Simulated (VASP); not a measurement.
# LiSi (Fd-3m) in VASP: a series of runs

LiSi is run at these levels: r2SCAN; tasks: single point.

Everything below comes from runs of VASP 6.6.1. Logs are shortened: lines on timing, memory, paths and dates and some standing lists are left out, and cuts for length are marked.

## Step 1: The cell of the first run

The structure is cubic, space group Fd-3m (No. 227). Conventional cell: a = 6.221 Å, b = 6.221 Å, c = 6.221 Å, α = 90.00°, β = 90.00°, γ = 90.00°. Li (site symmetry -43m) has 4 Li at 2.69 Å and 10 Si at 2.69 to 3.11 Å within 3.6 Å. Within 3.6 Å of Si (site symmetry -43m) lie 10 Li at 2.69 to 3.11 Å and 4 Si at 2.69 Å.

## Step 2: Single point, r2SCAN

Contents of POSCAR:

```
LiSi
1.0
    0.0000000000      3.1106050000      3.1106050000
    3.1106050000      0.0000000000      3.1106050000
    3.1106050000      3.1106050000      0.0000000000
Li Si
2 2
Direct
    0.5000000000      0.5000000000      0.5000000000
    0.7500000000      0.7500000000      0.7500000000
    0.2500000000      0.2500000000      0.2500000000
    0.0000000000      0.0000000000      0.0000000000
```

Contents of INCAR.step1:

```
ALGO = Normal
EDIFF = 1E-4
ENCUT = 520
GGA = PE
ISMEAR = -1
LASPH = True
LCHARG = False
LREAL = False
LWAVE = True
NBANDS = 15
NELM = 80
PREC = Accurate
SIGMA = 0.05
```

Contents of INCAR.step2:

```
ALGO = Normal
EDIFF = 1E-7
ENCUT = 520
ISIF = 2
ISMEAR = -1
ISTART = 1
LASPH = True
LCHARG = True
LELF = True
LMIXTAU = True
LREAL = False
LVHAR = True
LWAVE = False
METAGGA = R2SCAN
NBANDS = 15
NELM = 80
PREC = Accurate
SIGMA = 0.05
```

Contents of KPOINTS:

```
k-points
0
Gamma
  7 7 7
```

Potentials or basis: VASP PAW PBE potentials, release 64 (Li_sv, Si).

Command:

```sh
> cat potpaw_PBE.64/Li_sv/POTCAR potpaw_PBE.64/Si/POTCAR > POTCAR
> cp INCAR.step1 INCAR
> mpirun -np 1 vasp_std > vasp.out
> cp INCAR.step2 INCAR
> mpirun -np 1 vasp_std > vasp.out
```

OUTCAR:

```text
EDIFF = 1E-7
   ENCUT = 520
   ISIF = 2
   ISMEAR = -1
   ISTART = 1
   LASPH = True
   LREAL = False
   METAGGA = R2SCAN
   NELM = 80
   PREC = Accurate

 ion  position               nearest neighbor table
   1  0.500  0.500  0.500-   3 2.69   3 2.69   3 2.69   3 2.69
   2  0.750  0.750  0.750-   4 2.69   4 2.69   4 2.69   4 2.69
   3  0.250  0.250  0.250-   1 2.69   4 2.69   4 2.69   4 2.69   4 2.69   1 2.69   1 2.69   1 2.69

   4  0.000  0.000  0.000-   2 2.69   3 2.69   2 2.69   2 2.69   2 2.69   3 2.69   3 2.69   3 2.69

  LATTYP: Found a face centered cubic cell.
 ALAT       =     6.2212100000

  Lattice vectors:

 A1 = (   0.0000000000,   3.1106050000,   3.1106050000)
 A2 = (   3.1106050000,   0.0000000000,   3.1106050000)
 A3 = (   3.1106050000,   3.1106050000,   0.0000000000)

Analysis of symmetry for initial positions (statically):
=====================================================================
 Subroutine PRICEL returns:
 Original cell was already a primitive cell.

 Routine SETGRP: Setting up the symmetry group for a
 face centered cubic supercell.

 Subroutine GETGRP returns: Found 48 space group operations
 (whereof 24 operations were pure point group operations)
 out of a pool of 48 trial point group operations.

The static configuration has the point symmetry T_d .
 The point group associated with its full space group is O_h .

Analysis of symmetry for dynamics (positions and initial velocities):
=====================================================================
 Subroutine PRICEL returns:
 Original cell was already a primitive cell.

 Routine SETGRP: Setting up the symmetry group for a
 face centered cubic supercell.

 Subroutine GETGRP returns: Found 48 space group operations
 (whereof 24 operations were pure point group operations)
 out of a pool of 48 trial point group operations.

The dynamic configuration has the point symmetry T_d .
 The point group associated with its full space group is O_h .

 Subroutine INISYM returns: Found 48 space group operations
 (whereof 24 operations are pure point group operations),
 and found     1 'primitive' translations

----------------------------------------------------------------------------------------

                                     Primitive cell

  volume of cell :      60.1956

  direct lattice vectors                    reciprocal lattice vectors
     0.000000000  3.110605000  3.110605000    -0.160740435  0.160740435  0.160740435
     3.110605000  0.000000000  3.110605000     0.160740435 -0.160740435  0.160740435
     3.110605000  3.110605000  0.000000000     0.160740435  0.160740435 -0.160740435

  length of vectors
     4.399059778  4.399059778  4.399059778     0.278410600  0.278410600  0.278410600

  position of ions in fractional coordinates (direct lattice)
     0.500000000  0.500000000  0.500000000
     0.750000000  0.750000000  0.750000000
     0.250000000  0.250000000  0.250000000
     0.000000000  0.000000000  0.000000000

  ion indices of the primitive-cell ions
   primitive index   ion index
                 1           1
                 2           2
                 3           3
                 4           4

----------------------------------------------------------------------------------------

 KPOINTS: k-points

Automatic generation of k-mesh.
 Grid dimensions read from file:
 generate k-points for:    7    7    7

 Generating k-lattice:

  Cartesian coordinates                     Fractional coordinates (reciprocal lattice)
    -0.022962919  0.022962919  0.022962919     0.142857143  0.000000000  0.000000000
     0.022962919 -0.022962919  0.022962919     0.000000000  0.142857143  0.000000000
     0.022962919  0.022962919 -0.022962919     0.000000000  0.000000000  0.142857143

  Length of vectors
     0.039772943  0.039772943  0.039772943

  Shift w.r.t. Gamma in fractional coordinates (k-lattice)
     0.000000000  0.000000000  0.000000000

 Subroutine IBZKPT returns following result:
 ===========================================

 Found     20 irreducible k-points:

 Following reciprocal coordinates:
            Coordinates               Weight
  0.000000  0.000000  0.000000      1.000000
  0.142857  0.000000  0.000000      8.000000
  0.285714  0.000000  0.000000      8.000000
  0.428571  0.000000  0.000000      8.000000
  0.142857  0.142857  0.000000      6.000000
  0.285714  0.142857  0.000000     24.000000
[... 12 lines left out ...]
 -0.428571  0.428571  0.142857     24.000000
 -0.285714  0.428571  0.142857     24.000000
   k-points           NKPTS =     20   k-points in BZ     NKDIM =     20   number of bands    NBANDS=     15
   number of dos      NEDOS =    301   number of ions     NIONS =      4
   total plane-waves  NPLWV =  46656
   dimension x,y,z NGX =    36 NGY =   36 NGZ =   36
   dimension x,y,z NGXF=    72 NGYF=   72 NGZF=   72
   ions per type =               2   2
   NGX,Y,Z   is equivalent  to a cutoff of  13.60, 13.60, 13.60 a.u.
   NGXF,Y,Z  is equivalent  to a cutoff of  27.21, 27.21, 27.21 a.u.
 SYSTEM =  unknown system
   PREC   = accura    normal or accurate (medium, high low for compatibility)
   ISTART =      1    job   : 0-new  1-cont  2-samecut
   ICHARG =      0    charge: 1-file 2-atom 10-const
   ISPIN  =      1    spin polarized calculation?
   LNONCOLLINEAR =      F non collinear calculations
   LSORBIT =      F    spin-orbit coupling
   LASPH  =      T    aspherical Exc in radial PAW
   ENCUT  =  520.0 eV  38.22 Ry    6.18 a.u.   8.18  8.18  8.18*2*pi/ulx,y,z
   NELM   =     80;   NELMIN=  2; NELMDL=  0     # of ELM steps
   EDIFF  = 0.1E-06   stopping-criterion for ELM
   LREAL  =      F    real-space projection
   EDIFFG = 0.1E-05   stopping-criterion for IOM
   NSW    =      0    number of steps for IOM
   IBRION =     -1    ionic relax: 0-MD 1-quasi-New 2-CG
   NFREE  =      0    steps in history (QN), initial steepest desc. (CG)
   ISIF   =      2    stress and relaxation
   ISYM   =      2    0-nonsym 1-usesym 2-fastsym
   POTIM  = 0.5000    time-step for ionic-motion
   TEBEG  =    0.0;   TEEND  =   0.0 temperature during run
   PSTRESS=    0.0 pullay stress
   NELECT =      14.0000    total number of electrons
   NUPDOWN=      -1.0000    fix difference up-down
   EMIN   =  10.00;   EMAX   =-10.00  energy-range for DOS
   EFERMI =   0.00;   METHOD = LEGACY
   ISMEAR =    -1;   SIGMA  =   0.05  broadening in eV -4-tet -1-fermi 0-gaus
   EFERMI_NEDOS =   21; number of points for ismear=-14 and -15
   IALGO  =     38    algorithm
   IMIX   =      4    mixing-type and parameters
     AMIX     =   0.40;   BMIX     =  1.00
     AMIX_MAG =   1.60;   BMIX_MAG =  1.00
  volume/ion in A,a.u.               =      15.05       101.55
  Fermi-wavevector in a.u.,A,eV,Ry     =   1.006768  1.902515 13.790612  1.013581
  Thomas-Fermi vector in A             =   2.139531
   LORBIT       =      0    0 simple, 1 ext, 2 COOP (PROOUT), +10 PAW based schemes
   METAGGA = R2SCAN    functional components
   LHFCALC =     F    Hartree Fock is set to
   AEXX    =    0.0000 exact exchange contribution
   IVDW    =     0    specifies the selected vdW correction
   LEPSILON=     F    determine dielectric tensor
   LRPA    =     F    only Hartree local field effects (RPA)
 non-spin polarized calculation
  energy-cutoff  :      520.00
  volume of cell :       60.20
 maximum number of plane-waves:      1639
 NGX is ok and might be reduce to    36
   NGX = 17   NGY = 17   NGZ = 17

 number of electron      14.0000015 magnetization

 Free energy of the ion-electron system (eV)
  ---------------------------------------------------
  ext. energy  EPLUGINS =         0.00000000
  ---------------------------------------------------
  free energy    TOTEN  =       -21.75000591 eV

  energy without entropy =      -21.72307886  energy(sigma->0) =      -21.73654239

 E-fermi :   5.8970     XC(G=0): -10.0046

 val. band max:        5.8852656324   @ k =  -0.4286   0.4286   0.1429
 cond. band min:       5.8970870145   @ k =  -0.2857   0.4286   0.1429
 fundamental gap:      0.0118213820
 Fermi energy:         5.8970132934

 k-point     1 :       0.0000    0.0000    0.0000
  band No.  band energies     occupation
      1     -42.4445      2.00000
      2     -42.3976      2.00000
      3      -5.9927      2.00000
      4       4.3311      2.00000
      5       4.3311      2.00000
      6       4.3312      2.00000
      7       4.3631      2.00000
      8       5.5516      1.99800
      9       5.5516      1.99800
     10       5.5518      1.99799
     11      10.5539      0.00000
     12      10.5539      0.00000
     13      10.5546      0.00000
     14      11.0139      0.00000
     15      11.0139      0.00000

 k-point     2 :       0.1429    0.0000    0.0000
  band No.  band energies     occupation
      1     -42.4428      2.00000
      2     -42.3992      2.00000
      3      -5.8063      2.00000
      4       2.0604      2.00000
      5       3.9035      2.00000
      6       3.9035      2.00000
      7       4.8190      2.00000
      8       6.0932      0.03880
      9       6.0933      0.03869
     10       7.2995      0.00000
     11       9.3339      0.00000
     12       9.3343      0.00000
     13      10.8157      0.00000
     14      12.0343      0.00000
     15      13.0444      0.00000
[... 293 lines left out ...]
      3      -3.6385      2.00000
      4      -2.1659      2.00000
      5       1.1201      2.00000
      6       1.4013      2.00000
      7       5.8249      1.61754
      8       5.8853      1.11694
      9       8.7536      0.00000
     10      10.4238      0.00000
     11      11.5403      0.00000
     12      12.3938      0.00000
     13      13.5092      0.00000
     14      14.3890      0.00000
     15      15.8728      0.00000

 k-point    20 :      -0.2857    0.4286    0.1429
  band No.  band energies     occupation
      1     -42.4240      2.00000
      2     -42.4175      2.00000
      3      -3.3748      2.00000
      4      -2.4582      2.00000
      5       0.7700      2.00000
      6       1.4943      2.00000
      7       5.8971      0.99926
      8       7.4595      0.00000
      9       8.5655      0.00000
     10       8.6924      0.00000
     11      11.3330      0.00000
     12      11.6990      0.00000
     13      14.0456      0.00000
     14      14.0705      0.00000
     15      16.1494      0.00000

------------------------ aborting loop because EDIFF is reached ----------------------------------------

  FORCE on cell =-STRESS in cart. coord.  units (eV):
  Direction    XX          YY          ZZ          XY          YZ          ZX
  --------------------------------------------------------------------------------------
  -------------------------------------------------------------------------------------
  Total       -0.3693401     -0.3693401     -0.3693401      0.0000000      0.0000000     -0.0000000
  in kB       -9.8304292     -9.8304292     -9.8304292      0.0000000      0.0000000     -0.0000000
  external PRESSURE =      -9.8304292 kB  Pullay stress =       0.0000000 kB

 VOLUME and BASIS-vectors are now :
 -----------------------------------------------------------------------------
  energy-cutoff  :      520.00
  volume of cell :       60.20
      direct lattice vectors                 reciprocal lattice vectors
     0.000000000  3.110605000  3.110605000    -0.160740435  0.160740435  0.160740435
     3.110605000  0.000000000  3.110605000     0.160740435 -0.160740435  0.160740435
     3.110605000  3.110605000  0.000000000     0.160740435  0.160740435 -0.160740435

 POSITION                                       TOTAL-FORCE (eV/Angst)
 -----------------------------------------------------------------------------------
      3.11061      3.11061      3.11061        -0.000000      0.000000     -0.000000
      4.66591      4.66591      4.66591         0.000000      0.000000     -0.000000
      1.55530      1.55530      1.55530        -0.000000     -0.000000     -0.000000
      0.00000      0.00000      0.00000         0.000000      0.000000      0.000000
 -----------------------------------------------------------------------------------
    total drift:                                0.000000      0.000000      0.000000

  FREE ENERGIE OF THE ION-ELECTRON SYSTEM (eV)
  ---------------------------------------------------
  free  energy   TOTEN  =       -21.7500059124 eV

  energy  without entropy=      -21.7230788597  energy(sigma->0) =      -21.73654239
```

It took 4.5 min on 1 thread of Intel Xeon 8259CL, shared host; peak memory 0.22 GiB.

Results:

```yaml
Free_energy: -21.7500 eV
Band_gap_on_the_k_mesh: zero (bands 7 and 8 overlap by 1.01 eV)
```

Levels at points of the mesh, in eV from the Fermi level:
```tsv
k point	band 3	band 4	band 5	band 6	band 7	band 8	band 9	band 10	band 11	band 12
(0.00, 0.00, 0.00)	-11.89	-1.57	-1.57	-1.57	-1.53	-0.35	-0.35	-0.35	4.66	4.66
```

Caveat: the cutoff is under 1.25 times the usual one of these potentials, so pressure, stress and relaxed cells hold a basis-set (Pulay) error; the PAW data sets were made with another functional, which shifts forces and pressure a little.

[end of part 1 of 2]
